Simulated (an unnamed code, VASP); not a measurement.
# SnS: VASP beside the unnamed code, part 2 of 2

Wanted: the spread between two codes on one cell, functional and k mesh. Of the first pair: The structure shown is the start of the unnamed-code relaxation below; VASP solves that cell, so the two are compared at the walk's first step.

VASP 6.6.1 and the unnamed code.

So far: The starting structure; the unnamed code: relaxation, PBEsol with D3(BJ); VASP: single point, PBEsol with D3(BJ), start cell, pair 1.

**3. VASP: single point, PBEsol with D3(BJ), start cell, pair 1 (continued)**

Level of this step: PBEsol with D3(BJ); plane waves and PAW (S, Sn_d) (VASP).

Numbers of over 12 decimals in the logs are rounded to 6 here.

OUTCAR, selected parts (step 3):

```text
ion  position               nearest neighbor table
   1  0.857  0.250  0.478-   7 2.57   8 2.65   8 2.65   8 2.97   8 2.97   5 3.21
   2  0.643  0.750  0.978-   8 2.57   7 2.65   7 2.65   7 2.97   7 2.97   6 3.21
   3  0.357  0.250  0.022-   5 2.57   6 2.65   6 2.65   6 2.97   6 2.97   7 3.21
   4  0.143  0.750  0.522-   6 2.57   5 2.65   5 2.65   5 2.97   5 2.97   8 3.21
   5  0.117  0.250  0.076-   3 2.57   4 2.65   4 2.65   4 2.97   4 2.97   1 3.21   8 3.23   8 3.23

  LATTYP: Found a simple orthorhombic cell.
 ALAT       =     3.8984760000
 B/A-ratio  =     1.0249836090
 C/A-ratio  =     2.7436793249

 Subroutine GETGRP returns: Found  8 space group operations
 (whereof  2 operations were pure point group operations)

The static configuration has the point symmetry S_2 .
 The point group associated with its full space group is D_2h.

 Found     75 irreducible k-points:

   k-points           NKPTS =     75   k-points in BZ     NKDIM =     75   number of bands    NBANDS=     49

   dimension x,y,z NGX =    70 NGY =   28 NGZ =   28
   dimension x,y,z NGXF=   140 NGYF=   56 NGZF=   56

   ENCUT  =  400.0 eV  29.40 Ry    5.42 a.u.  17.44  6.36  6.52*2*pi/ulx,y,z

   NELECT =      80.0000    total number of electrons

 k-points in reciprocal lattice and weights: Automatic mesh
   0.00000000  0.00000000  0.00000000       0.004
   0.25000000  0.00000000  0.00000000       0.008
   0.50000000  0.00000000  0.00000000       0.004
   0.00000000  0.12500000  0.00000000       0.008
   0.25000000  0.12500000  0.00000000       0.016
   0.50000000  0.12500000  0.00000000       0.008
   0.00000000  0.25000000  0.00000000       0.008
   0.25000000  0.25000000  0.00000000       0.016
   0.50000000  0.25000000  0.00000000       0.008
[...]
0.25000000  0.50000000  0.50000000       0.008
   0.50000000  0.50000000  0.50000000       0.004

 average (electrostatic) potential at core
       1 -83.6768       2 -83.6768       3 -83.6768       4 -83.6768       5 -98.6505
       6 -98.6505       7 -98.6505       8 -98.6505

 E-fermi :   8.3959

 k-point     1 :       0.0000    0.0000    0.0000
  band No.  band energies     occupation
    ...
     36       5.5694      2.00000
     37       5.7333      2.00000
     38       6.6425      2.00000
     39       7.1067      2.00000
     40       7.1664      2.00000
     41       8.4226      0.05907
     42      11.0119      0.00000
     43      11.1447      0.00000
     44      11.5464      0.00000
     45      11.7452      0.00000
    ...

 k-point     2 :       0.2500    0.0000    0.0000
  band No.  band energies     occupation
    ...
     36       5.4605      2.00000
     37       5.6441      2.00000
     38       5.7776      2.00000
     39       7.1328      2.00000
     40       7.1757      2.00000
     41       9.4529      0.00000
     42      10.7967      0.00000
     43      10.8869      0.00000
     44      11.7063      0.00000
     45      11.9464      0.00000
    ...

 k-point     3 :       0.5000    0.0000    0.0000
  band No.  band energies     occupation
    ...
     36       5.2190      2.00000
     37       5.4048      2.00000
     38       5.4048      2.00000
     39       7.1710      2.00000
     40       7.1710      2.00000
     41      10.6590      0.00000
     42      10.6590      0.00000
     43      11.0099      0.00000
     44      11.0099      0.00000
     45      12.2269      0.00000
    ...

 Edisp (eV)   -2.85525

  Total       4.18688     4.16391     4.17148     0.00000    -0.00000     0.00000
  in kB      40.25931    40.03847    40.11118     0.00000    -0.00000     0.00000
  external pressure =       40.14 kB  Pullay stress =        0.00 kB

  energy-cutoff  :      400.00
  volume of cell :      166.62
      direct lattice vectors                 reciprocal lattice vectors
    10.696168000  0.000000000  0.000000000     0.093491426  0.000000000  0.000000000
     0.000000000  3.898476000  0.000000000     0.000000000  0.256510493  0.000000000
     0.000000000  0.000000000  3.995874000     0.000000000  0.000000000  0.250258141

 POSITION                                       TOTAL-FORCE (eV/Angst)
 -----------------------------------------------------------------------------------
      9.16265      0.97462      1.91083         0.072923      0.000000     -0.042848
      6.88160      2.92386      3.90876        -0.072923     -0.000000     -0.042848
      3.81457      0.97462      0.08711         0.072923      0.000000      0.042848
      1.53352      2.92386      2.08505        -0.072923      0.000000      0.042848
      1.24944      0.97462      0.30553        -0.105116     -0.000000     -0.054348
      4.09864      2.92386      2.30347         0.105116      0.000000     -0.054348
      6.59753      0.97462      1.69241        -0.105116     -0.000000      0.054348
      9.44672      2.92386      3.69035         0.105116     -0.000000      0.054348
 -----------------------------------------------------------------------------------
    total drift:                               -0.001041      0.000000      0.000481

  FREE ENERGIE OF THE ION-ELECTRON SYSTEM (eV)
  ---------------------------------------------------
  free  energy   TOTEN  =       -40.8710078561 eV

  energy  without entropy=      -40.8709921779  energy(sigma->0) =      -40.87100002

 total charge
# of ion       s       p       d       tot
------------------------------------------
    1        1.352   2.340   0.000   3.692
    2        1.352   2.340   0.000   3.692
    3        1.352   2.340   0.000   3.692
    4        1.352   2.340   0.000   3.692
    5        1.332   0.811  10.040  12.183
    6        1.332   0.811  10.040  12.183
    7        1.332   0.811  10.040  12.183
    8        1.332   0.811  10.040  12.183
--------------------------------------------------
tot         10.736  12.604  40.158  63.498

[... 3 further parts left out ...]
```

The run ends at a pressure of 4.01 GPa, with forces up to 0.12 eV/Å.

**4. Side by side**

Known differences besides the potentials themselves: the cutoff is 420 eV in the unnamed code and 400 eV in VASP; the unnamed code makes its cores anew for this functional, VASP keeps those of its PBE data sets. Total energies have different zeros and are not compared.

Forces (eV/Å; atoms numbered as in POSCAR):

| atom | unnamed code x, y, z | VASP x, y, z |
| --- | --- | --- |
| S1 | 0.070, 0.000, -0.039 | 0.073, 0.000, -0.043 |
| S2 | -0.070, 0.000, -0.039 | -0.073, 0.000, -0.043 |
| S3 | 0.070, 0.000, 0.039 | 0.073, 0.000, 0.043 |
| S4 | -0.070, 0.000, 0.039 | -0.073, 0.000, 0.043 |
| Sn5 | -0.098, 0.000, -0.049 | -0.105, 0.000, -0.054 |
| Sn6 | 0.098, 0.000, -0.049 | 0.105, 0.000, -0.054 |
| Sn7 | -0.098, 0.000, 0.049 | -0.105, 0.000, 0.054 |
| Sn8 | 0.098, 0.000, 0.049 | 0.105, 0.000, 0.054 |

The forces differ by 4.1 meV/Å r.m.s., which is 6.9 % of the r.m.s. force of 0.059 eV/Å (both taken over all components).

**5. The unnamed code: relaxation, PBEsol with D3(BJ)**

This run makes the geometry at which the two programs are then compared.

The structure compared here is the end of the unnamed-code relaxation.

This is the run of step 2 again, met here at its other cell.

**6. VASP: single point, PBEsol with D3(BJ), cell relaxed in part, pair 2**

The same cell, functional, mesh and smearing now go to VASP, with its own data sets.

File INCAR:

```
SYSTEM = SnS
PREC = Accurate
ENCUT = 500
EDIFF = 1E-06
NELM = 120
ISMEAR = 0
SIGMA = 0.02
LREAL = .FALSE.
ALGO = Normal
GGA = PS
IVDW = 12
NBANDS = 49
LORBIT = 11
LWAVE = .FALSE.
LCHARG = .FALSE.
ISIF = 2
LASPH = .TRUE.
GGA_COMPAT = .FALSE.
KPAR = 2
```

File POSCAR:

```
SnS
1.0
   10.7116464008      0.0000000000      0.0000000000
    0.0000000000      3.9078769852      0.0000000000
    0.0000000000      0.0000000000      3.9805010782
S Sn
4 4
Direct
    0.8572019001      0.2500000000      0.4807876918
    0.6427980999      0.7500000000      0.9807876918
    0.3572019001      0.2500000000      0.0192123082
    0.1427980999      0.7500000000      0.5192123082
    0.1167937311      0.2500000000      0.0646027008
    0.3832062689      0.7500000000      0.5646027008
    0.6167937311      0.2500000000      0.4353972992
    0.8832062689      0.7500000000      0.9353972992
```

File KPOINTS:

```
Automatic mesh
0
Gamma
4 8 8
0 0 0
```

PAW data sets: S and Sn_d (PBE family, release 64).

Started as:

```sh
$ mpirun -np 2 vasp_std
```

The log of the run:

```text
[banner, memory and clock lines left out]
running    2 mpi-ranks, on    1 nodes
[...]
[... a notice as in an earlier step ...]

 LDA part: xc-table for (Slater+PW92), standard interpolation
 POSCAR, INCAR and KPOINTS ok, starting setup
[...]
entering main loop
       N       E                     dE             d eps       ncg     rms          rms(c)
DAV:   1     0.910946394430E+03    0.91095E+03   -0.36244E+04  7817   0.226E+03
DAV:   2     0.125718051418E+03   -0.78523E+03   -0.76123E+03  7350   0.638E+02
DAV:   3    -0.272457719418E+02   -0.15296E+03   -0.14562E+03  8558   0.216E+02
DAV:   4    -0.385157084117E+02   -0.11270E+02   -0.11011E+02  8809   0.584E+01
[...]
DAV:  11    -0.380214403916E+02   -0.20801E-04   -0.16744E-04  9923   0.686E-02    0.304E-02
DAV:  12    -0.380214397234E+02    0.66818E-06   -0.33081E-05  9931   0.316E-02    0.586E-03
DAV:  13    -0.380214398387E+02   -0.11528E-06   -0.30646E-06  6950   0.108E-02
   1 F= -.40876863E+02 E0= -.40876807E+02  d E =-.113020E-03
```

OUTCAR, selected parts (step 6):

```text
 Edisp (eV)   -2.85542

  Total       3.67729     3.69800     3.74260     0.00000     0.00000     0.00000
  in kB      35.35930    35.55846    35.98725     0.00000     0.00000     0.00000
  external pressure =       35.64 kB  Pullay stress =        0.00 kB

 POSITION                                       TOTAL-FORCE (eV/Angst)
 -----------------------------------------------------------------------------------
      9.18204      0.97697      1.91378         0.002781      0.000000     -0.002914
      6.88543      2.93091      3.90403        -0.002781      0.000000     -0.002914
      3.82622      0.97697      0.07647         0.002781     -0.000000      0.002914
      1.52960      2.93091      2.06673        -0.002781      0.000000      0.002914
      1.25105      0.97697      0.25715        -0.005360     -0.000000     -0.004326
      4.10477      2.93091      2.24740         0.005360     -0.000000     -0.004326
      6.60688      0.97697      1.73310        -0.005360      0.000000      0.004326
      9.46059      2.93091      3.72335         0.005360      0.000000      0.004326
 -----------------------------------------------------------------------------------
    total drift:                                0.000000      0.000000     -0.000000

  FREE ENERGIE OF THE ION-ELECTRON SYSTEM (eV)
  ---------------------------------------------------
  free  energy   TOTEN  =       -40.8768631745 eV

  energy  without entropy=      -40.8767501545  energy(sigma->0) =      -40.87680666

[... 1 part as in an earlier step ...]

[... 2 further parts left out ...]
[key lines of the parts left out:]
E-fermi :   8.3814
```

The run ends at a pressure of 3.56 GPa, with forces up to 0.0069 eV/Å.

**7. Comparison**

What differs besides the data sets and the points named for the pairs above, as far as they apply: the cutoff is 420 eV in the unnamed code and 500 eV in VASP; the unnamed code's pressure holds a Pulay correction, VASP's none. Total energies have different zeros and are not compared.

Both answers:

| quantity | unnamed code | VASP | difference |
| --- | --- | --- | --- |
| pressure (GPa) | 3.57 | 3.56 | 0.00 |

The largest component of a force difference here is 5 meV/Å.

**8. What came out**

| Property | Result |
| --- | --- |
| r.m.s. force difference (single point, PBEsol with D3(BJ), start cell, pair 1) | 4.1 meV/Å |
| difference in pressure (single point, PBEsol with D3(BJ), cell relaxed in part, pair 2) | 0.0038 GPa |

In words: The r.m.s. force difference is 4.1 meV/Å (single point, PBEsol with D3(BJ), start cell, pair 1), within the 12 meV/Å picked in this series as the mark of a large difference. Such differences can come from data sets, numerical settings and the points named under the comparisons, not from the functional's error against experiment.

[Lines on the potential files, build, host, timing and source positions are cut from VASP's logs without a mark.]

[Logs are printed without paths, hosts, clocks, repeated set-up lines and the standing remarks that a program may print on its own settings, such as how far it seeks lower states.]

[Hosts, paths, dates, database ids (printed as entryN), source tags and the programs' standing remarks are cut or masked in the printed files.]

[VASP runs that did not converge can be left out without a line of their own.]
